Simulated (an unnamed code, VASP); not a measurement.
# TiNF in two plane-wave programs

One calculation is typed for both programs; each brings its own data sets and cutoff. How far apart do they land? The structure shown is the end of the VASP relaxation below.

Main program and level: unnamed code; plane waves, with VASP 6.6.1 beside it; single point at PBEsol and band structure at PBEsol.

## Step 1: Set-up

The cell holds 12 atoms: 4 F, 4 Ti and 4 N. Cell: a = 3.062 Å, b = 3.964 Å, c = 27.206 Å, α = 90.0°, β = 90.0°, γ = 90.0°. It derives from TiNF. As first built, before any earlier steps moved the atoms: kind sheets cut from a layered crystal; sheets 2. Vacuum lies along c.

Coordinates:

```xyz
12
Lattice="3.0620 0.0000 0.0000 0.0000 3.9644 0.0000 0.0000 0.0000 27.2057" Properties=species:S:1:pos:R:3
F     1.5310    1.9822   19.6572
F     0.0000    0.0000   15.4168
F     1.5310    1.9822   11.7889
F     0.0000    0.0000    7.5485
Ti    0.0000    1.9822   18.3407
Ti    1.5310    0.0000   16.7333
Ti    0.0000    1.9822   10.4724
Ti    1.5310    0.0000    8.8650
N     0.0000    0.0000   18.0386
N     1.5310    1.9822   17.0356
N     0.0000    0.0000   10.1701
N     1.5310    1.9822    9.1671
```

## Step 2: VASP: relaxation, PBEsol

This run makes the geometry at which the two programs are then compared.

Lines of VASP's logs that name or quote its potential files are left out.

INCAR reads:

```
SYSTEM = TiNF
PREC = Normal
ENCUT = 400
EDIFF = 1E-05
NELM = 120
ISMEAR = 0
SIGMA = 0.05
LREAL = .FALSE.
ALGO = Fast
GGA = PS
NBANDS = 44
LORBIT = 11
LWAVE = .FALSE.
LCHARG = .FALSE.
KPAR = 4
IBRION = 2
NSW = 40
ISIF = 2
EDIFFG = -0.03
POTIM = 0.4
MAXMIX = 40
IDIPOL = 3
LDIPOL = .TRUE.
DIPOL = 0.5 0.5 0.5
```

POSCAR reads:

```
TiNF
1.0
    3.0620040000      0.0000000000      0.0000000000
    0.0000000000      3.9643870000      0.0000000000
    0.0000000000      0.0000000000     27.2056991612
F Ti N
4 4 4
Direct
    0.5000000000      0.5000000000      0.7243224680
    0.0000000000      0.0000000000      0.5649855170
    0.5000000000      0.5000000000      0.4350144830
    0.0000000000      0.0000000000      0.2756775320
    0.0000000000      0.5000000000      0.6747669030
    0.5000000000      0.0000000000      0.6145410820
    0.0000000000      0.5000000000      0.3854589180
    0.5000000000      0.0000000000      0.3252330970
    0.0000000000      0.0000000000      0.6622103580
    0.5000000000      0.5000000000      0.6270976270
    0.0000000000      0.0000000000      0.3729023730
    0.5000000000      0.5000000000      0.3377896420
```

KPOINTS reads:

```
Automatic mesh
0
Gamma
8 6 1
0 0 0
```

Potentials, in the order of the species: F, Ti and N (PBE family, release 64).

On the command line:

```console
> mpirun -np 4 vasp_std
```

Numbers of over 12 decimals in the logs are rounded to 6 here.

The program printed:

```text
[banner, memory and clock lines left out]
running    4 mpi-ranks, on    1 nodes
 distrk:  each k-point on    1 cores,    4 groups
 distr:  one band on    1 cores,    1 groups

 POSCAR found type information on POSCAR F TiN
 POSCAR found :  3 types and      12 ions
|                                                                             |
|               ----> ADVICE to this user running VASP <----                  |
|                                                                             |
|     You enforced a specific xc type in the INCAR file but a different       |
|     [... a line on the potential file left out ...]
|     I HOPE YOU KNOW WHAT YOU ARE DOING!                                     |
|                                                                             |

 LDA part: xc-table for (Slater+PW92), standard interpolation
 POSCAR, INCAR and KPOINTS ok, starting setup
 FFT: planning ... GRIDC
 FFT: planning ... GRID_SOFT
 FFT: planning ... GRID
 WAVECAR not read
 entering main loop
       N       E                     dE             d eps       ncg     rms          rms(c)
DAV:   1     0.735443567486E+03    0.73544E+03   -0.22092E+04  1760   0.101E+03
DAV:   2     0.717870423943E+02   -0.66366E+03   -0.63483E+03  2260   0.285E+02
DAV:   3    -0.123047736712E+03   -0.19483E+03   -0.19068E+03  2352   0.174E+02
DAV:   4    -0.132351519285E+03   -0.93038E+01   -0.92758E+01  2236   0.482E+01
DAV:   5    -0.132623831528E+03   -0.27231E+00   -0.27222E+00  2256   0.787E+00    0.557E+01
RMM:   6    -0.103403427063E+03    0.29220E+02   -0.17020E+02  1900   0.547E+01    0.126E+01
RMM:   7    -0.102445575639E+03    0.95785E+00   -0.29184E+01  1764   0.350E+01    0.199E+01
RMM:   8    -0.102057360548E+03    0.38822E+00   -0.54893E+00  1855   0.902E+00    0.105E+01
RMM:   9    -0.101842373685E+03    0.21499E+00   -0.18502E+00  1782   0.588E+00    0.842E+00
RMM:  10    -0.101726062214E+03    0.11631E+00   -0.10267E+00  1900   0.496E+00    0.195E+00
RMM:  11    -0.101666431189E+03    0.59631E-01   -0.41732E-01  1772   0.311E+00    0.153E+00
RMM:  12    -0.101672797577E+03   -0.63664E-02   -0.86797E-02  1912   0.133E+00    0.715E-01
RMM:  13    -0.101668131937E+03    0.46656E-02   -0.26195E-02  1807   0.668E-01    0.562E-01
RMM:  14    -0.101670833271E+03   -0.27013E-02   -0.17752E-02  1902   0.503E-01    0.426E-01
RMM:  15    -0.101668891358E+03    0.19419E-02   -0.23807E-03  1783   0.274E-01    0.299E-01
RMM:  16    -0.101668027129E+03    0.86423E-03   -0.78371E-03  1830   0.366E-01    0.903E-02
RMM:  17    -0.101668384045E+03   -0.35692E-03   -0.11079E-03  1824   0.166E-01    0.493E-02
RMM:  18    -0.101668817888E+03   -0.43384E-03   -0.55080E-04  1769   0.107E-01    0.971E-02
RMM:  19    -0.101668817615E+03    0.27252E-06   -0.80258E-05  1588   0.494E-02
   1 F= -.10166882E+03 E0= -.10166882E+03  d E =-.101669E+03
[... from here on, the cycles between the ionic steps are left out ...]
   2 F= -.10168393E+03 E0= -.10168393E+03  d E =-.151154E-01
   3 F= -.10168487E+03 E0= -.10168487E+03  d E =-.160514E-01
   4 F= -.10169479E+03 E0= -.10169479E+03  d E =-.992115E-02
   5 F= -.10170044E+03 E0= -.10170044E+03  d E =-.155755E-01
   6 F= -.10170238E+03 E0= -.10170238E+03  d E =-.193905E-02
   7 F= -.10170248E+03 E0= -.10170248E+03  d E =-.203116E-02
   8 F= -.10170248E+03 E0= -.10170248E+03  d E =-.612407E-05
 trial-energy change:   -0.000006  1 .order   -0.000020   -0.000305    0.000265
 step:   0.7829(harm=  0.7829)  dis= 0.00096  next Energy=  -101.702557 (dE=-0.815E-04)
 bond charge predicted
       N       E                     dE             d eps       ncg     rms          rms(c)
DAV:   1    -0.101702555160E+03   -0.76435E-04   -0.10760E-02  1760   0.561E-01    0.381E-02
RMM:   2    -0.101702550959E+03    0.42009E-05   -0.29539E-04  1756   0.991E-02    0.922E-03
RMM:   3    -0.101702557922E+03   -0.69631E-05   -0.70175E-05  1542   0.391E-02
   9 F= -.10170256E+03 E0= -.10170256E+03  d E =-.822162E-04
 curvature:  -0.40 expect dE=-0.179E-04 dE for cont linesearch -0.186E-06
 trial: gam= 0.17067 g(F)=  0.444E-04 g(S)=  0.000E+00 ort = 0.995E-05 (trialstep = 0.133E+01)
 search vector abs. value=  0.541E-04
 reached required accuracy - stopping structural energy minimisation
```

OUTCAR, selected parts (step 2):

```text
ion  position               nearest neighbor table
   1  0.500  0.500  0.724-   5 2.04   5 2.04
   2  0.000  0.000  0.565-   6 2.04   6 2.04
   3  0.500  0.500  0.435-   7 2.04   7 2.04
   4  0.000  0.000  0.276-   8 2.04   8 2.04
   5  0.000  0.500  0.675-  10 2.01  10 2.01   9 2.01   9 2.01   1 2.04   1 2.04   6 2.99   6 2.99
                             6 2.99   6 2.99
   6  0.500  0.000  0.615-   9 2.01   9 2.01  10 2.01  10 2.01   2 2.04   2 2.04   5 2.99   5 2.99
                             5 2.99   5 2.99
   7  0.000  0.500  0.385-  12 2.01  12 2.01  11 2.01  11 2.01   3 2.04   3 2.04   8 2.99   8 2.99
                             8 2.99   8 2.99
   8  0.500  0.000  0.325-  11 2.01  11 2.01  12 2.01  12 2.01   4 2.04   4 2.04   7 2.99   7 2.99
                             7 2.99   7 2.99
   9  0.000  0.000  0.662-   6 2.01   6 2.01   5 2.01   5 2.01
  10  0.500  0.500  0.627-   5 2.01   5 2.01   6 2.01   6 2.01
  11  0.000  0.000  0.373-   8 2.01   8 2.01   7 2.01   7 2.01
  12  0.500  0.500  0.338-   7 2.01   7 2.01   8 2.01   8 2.01

  LATTYP: Found a simple orthorhombic cell.
 ALAT       =     3.0620040000
 B/A-ratio  =     1.2947034034
 C/A-ratio  =     8.8849326001

 Subroutine GETGRP returns: Found  8 space group operations
 (whereof  4 operations were pure point group operations)

The static configuration has the point symmetry C_2v.
 The point group associated with its full space group is D_2h.

 Found     20 irreducible k-points:

   k-points           NKPTS =     20   k-points in BZ     NKDIM =     20   number of bands    NBANDS=     44

   dimension x,y,z NGX =    16 NGY =   20 NGZ =  140
   dimension x,y,z NGXF=    32 NGYF=   40 NGZF=  280

   ENCUT  =  400.0 eV  29.40 Ry    5.42 a.u.   4.99  6.46 44.37*2*pi/ulx,y,z

   NELECT =      64.0000    total number of electrons

 k-points in reciprocal lattice and weights: Automatic mesh
   0.00000000  0.00000000  0.00000000       0.021
   0.12500000  0.00000000  0.00000000       0.042
   0.25000000  0.00000000  0.00000000       0.042
   0.37500000  0.00000000  0.00000000       0.042
   0.50000000  0.00000000  0.00000000       0.021
   0.00000000  0.16666667  0.00000000       0.042
   0.12500000  0.16666667  0.00000000       0.083
   0.25000000  0.16666667  0.00000000       0.083
   0.37500000  0.16666667  0.00000000       0.083
[...]
0.37500000  0.50000000  0.00000000       0.042
   0.50000000  0.50000000  0.00000000       0.021

 dipolmoment           0.000000      0.000000     -0.000000 electrons x Angstroem

 average (electrostatic) potential at core
       1 -82.5791       2 -82.5816       3 -82.5816       4 -82.5791       5 -33.2863
       6 -33.2872       7 -33.2872       8 -33.2863       9 -70.9250      10 -70.9251
      11 -70.9251      12 -70.9250

 E-fermi :  -2.7504

 k-point     1 :       0.0000    0.0000    0.0000
  band No.  band energies     occupation
    ...
     28      -5.4288      2.00000
     29      -4.1750      2.00000
     30      -4.1748      2.00000
     31      -2.9819      2.00000
     32      -2.9810      2.00000
     33      -2.4418      0.00000
     34      -2.4418      0.00000
     35      -1.6180      0.00000
     36      -1.6173      0.00000
     37      -1.4810      0.00000
    ...

 k-point     2 :       0.1250    0.0000    0.0000
  band No.  band energies     occupation
    ...
     28      -4.8942      2.00000
     29      -4.5656      2.00000
     30      -4.5613      2.00000
     31      -3.5440      2.00000
     32      -3.5436      2.00000
     33      -2.0715      0.00000
     34      -2.0710      0.00000
     35      -1.3567      0.00000
     36      -1.3552      0.00000
     37      -1.3490      0.00000
    ...

 k-point     3 :       0.2500    0.0000    0.0000
  band No.  band energies     occupation
    ...
     28      -5.1521      2.00000
     29      -4.3681      2.00000
     30      -4.3673      2.00000
     31      -4.3243      2.00000
     32      -4.3146      2.00000
     33      -1.7339      0.00000
     34      -1.7334      0.00000
     35      -1.2608      0.00000
     36      -1.2587      0.00000
     37      -1.1177      0.00000
    ...

  Total       -9.4326091     -8.1006396     -6.6356191      0.0000000      0.0000000      0.0000000
  in kB      -45.7615505    -39.2996068    -32.1921765      0.0000000      0.0000000      0.0000000
  external PRESSURE =     -39.0844446 kB  Pullay stress =       0.0000000 kB

  energy-cutoff  :      400.00
  volume of cell :      330.25
      direct lattice vectors                 reciprocal lattice vectors
     3.062004000  0.000000000  0.000000000     0.326583505  0.000000000  0.000000000
     0.000000000  3.964387000  0.000000000     0.000000000  0.252245807  0.000000000
     0.000000000  0.000000000 27.205699161     0.000000000  0.000000000  0.036757004

 POSITION                                       TOTAL-FORCE (eV/Angst)
 -----------------------------------------------------------------------------------
      1.53100      1.98219     19.65717         0.000000      0.000000      0.002551
      0.00000      0.00000     15.41683         0.000000      0.000000     -0.018297
      1.53100      1.98219     11.78887         0.000000      0.000000      0.018297
      0.00000      0.00000      7.54853         0.000000      0.000000     -0.002551
      0.00000      1.98219     18.34067         0.000000      0.000000      0.005403
      1.53100      0.00000     16.73329         0.000000      0.000000     -0.003650
      0.00000      1.98219     10.47241         0.000000      0.000000      0.003650
      1.53100      0.00000      8.86503         0.000000      0.000000     -0.005403
      0.00000      0.00000     18.03860         0.000000      0.000000     -0.005837
      1.53100      1.98219     17.03560         0.000000      0.000000     -0.012559
      0.00000      0.00000     10.17010         0.000000      0.000000      0.012559
      1.53100      1.98219      9.16709         0.000000      0.000000      0.005837
 -----------------------------------------------------------------------------------
    total drift:                                0.000000      0.000000     -0.000000

  FREE ENERGIE OF THE ION-ELECTRON SYSTEM (eV)
  ---------------------------------------------------
  free  energy   TOTEN  =      -101.7025579223 eV

  energy  without entropy=     -101.7025579223  energy(sigma->0) =     -101.70255792

 reached required accuracy - stopping structural energy minimisation

 vacuum level on the upper side and lower side of the slab         3.575         3.575

 total charge
# of ion       s       p       d       tot
------------------------------------------
    1        1.776   4.346   0.000   6.122
    2        1.776   4.346   0.000   6.122
    3        1.776   4.346   0.000   6.122
    4        1.776   4.346   0.000   6.122
    5        0.525   0.986   2.676   4.187
    6        0.525   0.986   2.676   4.186
    7        0.525   0.986   2.676   4.186
    8        0.525   0.986   2.676   4.187
    9        1.287   2.402   0.000   3.688
   10        1.287   2.402   0.000   3.688
   11        1.287   2.402   0.000   3.688
   12        1.287   2.402   0.000   3.688
--------------------------------------------------
tot         14.348  30.934  10.703  55.985

[... 3 further parts left out ...]
```

CONTCAR:

```
TiNF
   1.00000000000000
     3.0620039999999999    0.0000000000000000    0.0000000000000000
     0.0000000000000000    3.9643869999999999    0.0000000000000000
     0.0000000000000000    0.0000000000000000   27.2056991611999983
  F               Ti              N
     4     4     4
Direct
     0.5000000000000000    0.5000000000000000    0.7225386906469954
     0.0000000000000000    0.0000000000000000    0.5666764722353917
     0.5000000000000000    0.5000000000000000    0.4333235277646082
     0.0000000000000000    0.0000000000000000    0.2774613093530047
     0.0000000000000000    0.5000000000000000    0.6741481662136288
     0.5000000000000000    0.0000000000000000    0.6150656856661009
     0.0000000000000000    0.5000000000000000    0.3849343143338994
     0.5000000000000000    0.0000000000000000    0.3258518337863711
     0.0000000000000000    0.0000000000000000    0.6630450516144084
     0.5000000000000000    0.5000000000000000    0.6261775761346595
     0.0000000000000000    0.0000000000000000    0.3738224238653404
     0.5000000000000000    0.5000000000000000    0.3369549483855914
```

This run has no spin polarisation, although Ti can carry a moment. The data set Ti keeps the semicore shell frozen, which is cheaper and a little less accurate. The run keeps the 8 symmetry operations of its start, so it cannot find a distortion of lower symmetry.

(Continued in part 2 of 3.)

[Lines on the potential files, build, host, timing and source positions are cut from VASP's logs without a mark.]

[Logs are printed without paths, hosts, clocks, repeated set-up lines and the standing remarks that a program may print on its own settings, such as how far it seeks lower states.]

[Hosts, paths, dates, database ids (printed as entryN), source tags and the programs' standing remarks are cut or masked in the printed files.]
